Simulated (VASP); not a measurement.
# A slab model of the (0 0 1) face of TiS2, part 4 of 5

How does the (0 0 1) face of TiS2 behave as a surface? The start is a cell from a database of measured crystal structures.

VASP 6.6.1, plane waves and PAW; the level of theory is named at each step.

So far. Step 4 (Potential and states of the slab): The vacuum level lies 5.78 eV above the Fermi level at the upper face; both faces agree, as the slab has next to no dipole. Step 5 (The slab in a field, field -0.2): Energy at zero smearing: -39.52894 eV.

The database entry behind the starting cell is an old determination (1949), so it need not match the best structure at ambient conditions.

**6. The slab in a field, field -0.1**

Level of this step: PBE, no spin polarisation; plane waves and PAW (S, Ti) (VASP).

INCAR reads:

```
SYSTEM = TiS2
PREC = Normal
ENCUT = 300
EDIFF = 1E-06
NELM = 120
ISMEAR = 0
SIGMA = 0.05
LREAL = .FALSE.
ALGO = Fast
GGA = PE
NBANDS = 22
LORBIT = 11
LWAVE = .FALSE.
LCHARG = .FALSE.
KPAR = 2
IDIPOL = 3
LDIPOL = .TRUE.
DIPOL = 0.5 0.5 0.513
EFIELD = -0.1
LVHAR = .TRUE.
```

POSCAR reads:

```
TiS2
1.0
    3.4120005726      0.0000000000      0.0000000000
   -1.7060002863      2.9548791736      0.0000000000
    0.0000000000      0.0000000000     23.5425000000
S Ti
4 2
Direct
    0.6666666700      0.3333333300      0.3185727900
    0.3333333300      0.6666666700      0.4395242600
    0.6666666700      0.3333333300      0.5873173448
    0.3333333300      0.6666666700      0.7081886582
    0.0000000000      0.0000000000      0.3790485300
    0.0000000000      0.0000000000      0.6476689774
```

KPOINTS reads:

```
Automatic mesh
0
Gamma
9 9 1
0 0 0
```

The projector-augmented-wave data sets are S and Ti (PBE family, release 64).

On the command line:

```bash
$ mpirun -np 2 vasp_std
```

The log of the run:

```text
[... set-up lines as in an earlier step ...]
 entering main loop
       N       E                     dE             d eps       ncg     rms          rms(c)
DAV:   1     0.224232267072E+03    0.22423E+03   -0.85171E+03   528   0.750E+02
DAV:   2    -0.757346372188E+01   -0.23181E+03   -0.22378E+03   730   0.214E+02
DAV:   3    -0.459953727010E+02   -0.38422E+02   -0.37002E+02   696   0.940E+01
DAV:   4    -0.474192160714E+02   -0.14238E+01   -0.14189E+01   662   0.211E+01
DAV:   5    -0.474694827485E+02   -0.50267E-01   -0.50256E-01   686   0.398E+00    0.250E+01
RMM:   6    -0.409745257389E+02    0.64950E+01   -0.54023E+01   566   0.408E+01    0.919E+00
RMM:   7    -0.403952800995E+02    0.57925E+00   -0.13994E+01   535   0.276E+01    0.110E+01
RMM:   8    -0.403385926575E+02    0.56687E-01   -0.54480E+00   551   0.106E+01    0.630E+00
RMM:   9    -0.395365202630E+02    0.80207E+00   -0.29853E+00   594   0.103E+01    0.257E+00
RMM:  10    -0.395201135913E+02    0.16407E-01   -0.57833E-01   643   0.404E+00    0.942E-01
RMM:  11    -0.395380374373E+02   -0.17924E-01   -0.28263E-01   681   0.220E+00    0.878E-01
RMM:  12    -0.395195268145E+02    0.18511E-01   -0.60599E-02   586   0.150E+00    0.195E-01
RMM:  13    -0.395207755212E+02   -0.12487E-02   -0.17864E-02   661   0.552E-01    0.167E-01
RMM:  14    -0.395210921923E+02   -0.31667E-03   -0.37373E-03   639   0.374E-01    0.147E-01
RMM:  15    -0.395214619983E+02   -0.36981E-03   -0.18436E-03   630   0.256E-01    0.112E-01
RMM:  16    -0.395212088908E+02    0.25311E-03   -0.67597E-04   645   0.149E-01    0.105E-01
RMM:  17    -0.395208992470E+02    0.30964E-03   -0.45821E-04   651   0.100E-01    0.575E-02
RMM:  18    -0.395212108096E+02   -0.31156E-03   -0.22318E-04   632   0.890E-02    0.713E-02
RMM:  19    -0.395211009297E+02    0.10988E-03   -0.68324E-05   659   0.412E-02    0.440E-02
RMM:  20    -0.395211436230E+02   -0.42693E-04   -0.65423E-05   640   0.386E-02    0.114E-02
RMM:  21    -0.395211891542E+02   -0.45531E-04   -0.28489E-05   640   0.209E-02    0.211E-02
RMM:  22    -0.395212123623E+02   -0.23208E-04   -0.99420E-06   558   0.167E-02    0.125E-02
RMM:  23    -0.395212336891E+02   -0.21327E-04   -0.26763E-06   486   0.104E-02    0.702E-03
RMM:  24    -0.395212757508E+02   -0.42062E-04   -0.36580E-06   488   0.911E-03    0.342E-03
RMM:  25    -0.395212911295E+02   -0.15379E-04   -0.12598E-06   402   0.690E-03    0.403E-03
RMM:  26    -0.395212992758E+02   -0.81463E-05   -0.89174E-07   382   0.527E-03    0.257E-03
RMM:  27    -0.395213029294E+02   -0.36536E-05   -0.39123E-07   347   0.392E-03    0.152E-03
RMM:  28    -0.395213035456E+02   -0.61616E-06   -0.14718E-07   284   0.232E-03
   1 F= -.39521304E+02 E0= -.39519678E+02  d E =-.325096E-02
```

Run time: 9.2 s. Hardware: 2 MPI ranks of AMD EPYC 9R45, shared host; peak memory 0.27 GiB; 17 s of CPU time.

From OUTCAR (step 6):

```text
   NELECT =      32.0000    total number of electrons

 dipolmoment           0.000000      0.000000     -0.061567 electrons x Angstroem

 E-fermi :  -1.1347

 k-point     1 :       0.0000    0.0000    0.0000
  band No.  band energies     occupation
    ...
     10      -3.8852      2.00000
     11      -2.8354      2.00000
     12      -2.1830      2.00000
     13      -1.1186      0.64831
     14      -1.1184      0.64361
     15      -1.0952      0.26367
     16      -1.0950      0.26089
     17      -0.7525      0.00000
     18      -0.7525      0.00000
     19      -0.7485      0.00000
    ...

  Total       -0.7455926     -0.7455926     -0.2621975      0.0000000      0.0000000     -0.0000000
  in kB       -5.0328125     -5.0328125     -1.7698553      0.0000000      0.0000000     -0.0000000
  external PRESSURE =      -3.9451601 kB  Pullay stress =       0.0000000 kB

 POSITION                                       TOTAL-FORCE (eV/Angst)
 -----------------------------------------------------------------------------------
      1.70600      0.98496      7.50000         0.000000      0.000000      0.001693
     -0.00000      1.96992     10.34750        -0.000000     -0.000000     -0.041209
      1.70600      0.98496     13.82692        -0.000000      0.000000      0.005877
     -0.00000      1.96992     16.67253        -0.000000      0.000000     -0.025773
      0.00000      0.00000      8.92375        -0.000000      0.000000      0.033118
      0.00000      0.00000     15.24775        -0.000000      0.000000      0.026294
 -----------------------------------------------------------------------------------
    total drift:                               -0.000002     -0.000000     -0.006989

  FREE ENERGIE OF THE ION-ELECTRON SYSTEM (eV)
  ---------------------------------------------------
  free  energy   TOTEN  =       -39.5213035456 eV

  energy  without entropy=      -39.5180525872  energy(sigma->0) =      -39.51967807

 vacuum level on the upper side and lower side of the slab         5.216         4.061

[... 8 parts as in an earlier step ...]

[... 9 further parts left out ...]
```

This step gave:

```yaml
electronic_cycles: 28
free_energy_toten: -39.52 eV
energy_at_zero_smearing: -39.52 eV
fermi_energy: -1.135 eV
dipole_moment: 0, 0, -0.06157 e·Å
```

The planar average of the electrostatic potential oscillates, so the rows of the table below give means over windows of 1 Å about each position, cut where the curve ends. Its maxima inside the range that stand out by 2 % of the span (Å: eV): 5.2: 5.61, 8.4: -3.28, 9.4: -3.26, 12.1: 5.42, 14.7: -3.27, 15.8: -3.23. Its minima: 0.7: 5.20, 7.5: -11.9, 8.9: -3.76, 10.4: -11.8, 13.9: -11.9, 15.2: -3.74, 16.6: -11.9.

Zero at the Fermi level. The planar average of the electrostatic potential by height; means over each step:

height (Å), planar average of the electrostatic potential (eV) and a bar from the least value:
```
        0        5.7 #############################
        1        5.2 ############################
        2        5.3 ############################
        3        5.4 ############################
        4        5.5 #############################
        5        5.6 #############################
        6        5.1 ############################
        7       -3.9 ###########
        8       -7.3 ####
        9       -3.5 ###########
       10       -8.6 ##
       11       -1.5 ###############
       12        5.2 ############################
       13        0.9 ####################
       14       -9.5 
       15       -3.6 ###########
       16       -5.9 #######
       17       -6.4 ######
       18        4.8 ###########################
       19        5.9 #############################
       20        6.0 #############################
       21        6.1 ##############################
       22        6.2 ##############################
       23        6.3 ##############################
```

Energy at zero smearing: -39.51968 eV.

**7. The slab in a field, field 0.1**

INCAR: that of step 6 with these lines changed.

```diff
@@ -18,3 +18,3 @@
 DIPOL = 0.5 0.5 0.513
-EFIELD = -0.1
+EFIELD = 0.1
 LVHAR = .TRUE.
```

POSCAR is that of step 6.

KPOINTS is that of step 6.

On the command line:

```bash
$ mpirun -np 2 vasp_std
```

The log of the run:

```text
[... set-up lines as in an earlier step ...]
 entering main loop
       N       E                     dE             d eps       ncg     rms          rms(c)
DAV:   1     0.224142833636E+03    0.22414E+03   -0.85079E+03   528   0.750E+02
DAV:   2    -0.786572760424E+01   -0.23201E+03   -0.22356E+03   762   0.214E+02
DAV:   3    -0.460918990566E+02   -0.38226E+02   -0.36939E+02   696   0.942E+01
DAV:   4    -0.474282465283E+02   -0.13363E+01   -0.13206E+01   664   0.206E+01
[...]
RMM:  27    -0.395213504623E+02   -0.61806E-05   -0.53989E-07   315   0.257E-03    0.155E-03
RMM:  28    -0.395213522797E+02   -0.18174E-05   -0.25975E-07   308   0.231E-03    0.157E-03
RMM:  29    -0.395213528143E+02   -0.53462E-06   -0.75130E-08   215   0.165E-03
   1 F= -.39521353E+02 E0= -.39519727E+02  d E =-.325141E-02
```

Elapsed: 9.2 s, on 2 MPI ranks; peak memory 0.27 GiB.

From OUTCAR (step 7):

```text
  Total       -0.7450046     -0.7450046     -0.2614133     -0.0000000      0.0000000      0.0000000
  in kB       -5.0288434     -5.0288434     -1.7645614     -0.0000000      0.0000000      0.0000000
  external PRESSURE =      -3.9407494 kB  Pullay stress =       0.0000000 kB

 POSITION                                       TOTAL-FORCE (eV/Angst)
 -----------------------------------------------------------------------------------
      1.70600      0.98496      7.50000         0.000000      0.000000      0.021412
     -0.00000      1.96992     10.34750        -0.000000      0.000000     -0.030963
      1.70600      0.98496     13.82692        -0.000000      0.000000      0.016110
     -0.00000      1.96992     16.67253         0.000000     -0.000000     -0.006236
      0.00000      0.00000      8.92375        -0.000000      0.000000      0.003125
      0.00000      0.00000     15.24775        -0.000000      0.000000     -0.003448
 -----------------------------------------------------------------------------------
    total drift:                               -0.000003     -0.000002     -0.007001

  FREE ENERGIE OF THE ION-ELECTRON SYSTEM (eV)
  ---------------------------------------------------
  free  energy   TOTEN  =       -39.5213528143 eV

  energy  without entropy=      -39.5181014043  energy(sigma->0) =      -39.51972711

[... 2 parts as in an earlier step ...]

[... 1 further part left out ...]
[key lines of the parts left out:]
E-fermi :  -1.1432
```

Zero at the Fermi level. Table of planar average of the electrostatic potential by height:

height (Å), planar average of the electrostatic potential (eV) and a bar from the least value:
```
      0.0        5.4 ############################
      0.5        6.2 ##############################
      1.0        6.3 ##############################
      1.5        6.3 ##############################
      2.0        6.2 ##############################
      2.5        6.2 ##############################
      3.0        6.1 ##############################
      3.5        6.1 ##############################
      4.0        6.0 ##############################
      4.5        6.0 #############################
      5.0        5.9 #############################
      5.5        5.8 #############################
      6.0        5.5 #############################
      6.5        3.9 ##########################
      7.0       -3.7 #############
      7.5      -11.8 
      8.0       -7.2 ########
      8.5       -3.3 ##############
      9.0       -3.7 #############
      9.5       -3.4 ##############
     10.0       -9.6 ####
     10.5      -10.6 ##
     11.0       -0.3 ###################
     11.5        4.6 ###########################
     12.0        5.4 ############################
     12.5        5.1 ############################
     13.0        2.5 ########################
     13.5       -7.7 #######
     14.0      -11.5 
     14.5       -4.7 ############
     15.0       -3.5 ##############
     15.5       -3.5 ##############
     16.0       -4.6 ############
     16.5      -11.4 #
     17.0       -7.7 #######
     17.5        2.5 ########################
     18.0        5.1 ############################
     18.5        5.6 #############################
     19.0        5.6 #############################
     19.5        5.6 #############################
     20.0        5.5 #############################
     20.5        5.5 #############################
     21.0        5.4 #############################
     21.5        5.4 ############################
     22.0        5.3 ############################
     22.5        5.3 ############################
     23.0        5.2 ############################
```

Energy at zero smearing: -39.51973 eV.

**8. Comparing the runs**

Times are for 2 MPI ranks of AMD EPYC 9R45, shared host. The series side by side:

```tsv
no.	field	electronic cycles	time	memory (GiB)
1	-0.2	29	9.8 s	0.28
2	-0.1	28	9.2 s	0.27
3	0.1	29	9.2 s	0.27
```

The planar average of the electrostatic potential (-0.2) oscillates, so the rows of the table below give means over windows of 1 Å about each position, cut where the curve ends. Its maxima inside the range that stand out by 2 % of the span (Å: eV): 5.4: 5.49, 8.4: -3.28, 9.4: -3.26, 12.1: 5.42, 14.7: -3.27, 15.8: -3.22. Its minima: 0.7: 4.62, 7.5: -11.9, 8.9: -3.76, 10.4: -11.8, 13.9: -11.9, 15.2: -3.74, 16.6: -11.9.

The runs together. The planar average of the electrostatic potential by height; means over each step:

```tsv
height (Å)	-0.2 (eV)	-0.1 (eV)	0.1 (eV)
0	5.71	5.74	5.82
1	4.70	5.24	6.32
2	4.87	5.32	6.23
3	5.07	5.42	6.13
4	5.27	5.52	6.03
5	5.45	5.60	5.91
6	5.07	5.13	5.26
7	-3.88	-3.86	-3.83
8	-7.34	-7.34	-7.33
9	-3.54	-3.53	-3.52
10	-8.56	-8.56	-8.56
11	-1.50	-1.50	-1.50
12	5.22	5.22	5.22
13	0.947	0.946	0.944
14	-9.50	-9.50	-9.50
15	-3.62	-3.62	-3.63
16	-5.89	-5.90	-5.91
17	-6.39	-6.40	-6.42
18	4.89	4.83	4.73
19	6.02	5.88	5.60
20	6.26	6.02	5.54
21	6.46	6.12	5.45
22	6.66	6.22	5.35
23	6.84	6.31	5.25
```

**9. Putting the energies together**

This step: slab, PBE; plane waves and PAW (VASP 6.6.1).

No new run; the numbers come from the runs before.

Numbers from this step:

```yaml
polarisability_per_area_of_the_slab_or_monolayer: 0.8831 Å
```

VASP counts both for electrons: a positive EFIELD is a field along -c, and a positive dipole, in electrons times A, points along -c. Field, by row:

```tsv
EFIELD (eV/Å)	dipole along z (e Å)	energy change (eV)
-0.2	-0.1234	-0.01233
-0.1	-0.06157	-0.00307
0	2.51e-4	0
0.1	0.06207	-0.003119
```

The polarisability is the slope of the dipole against the field, as a volume for each unit of area.

(Part 4 of 5 ends here.)

[Lines on the potential files, build, host, timing and source positions are cut from VASP's logs without a mark.]

[Logs are printed without paths, hosts, clocks, repeated set-up lines and the standing remarks that a program may print on its own settings, such as how far it seeks lower states.]

[Hosts, paths, dates, database ids (printed as entryN), source tags and the programs' standing remarks are cut or masked in the printed files.]

[In band tables of VASP the shares of atoms and orbitals are scaled to a sum of 1 inside the atoms' spheres.]

[Runs that stopped without an error message from VASP are left out.]
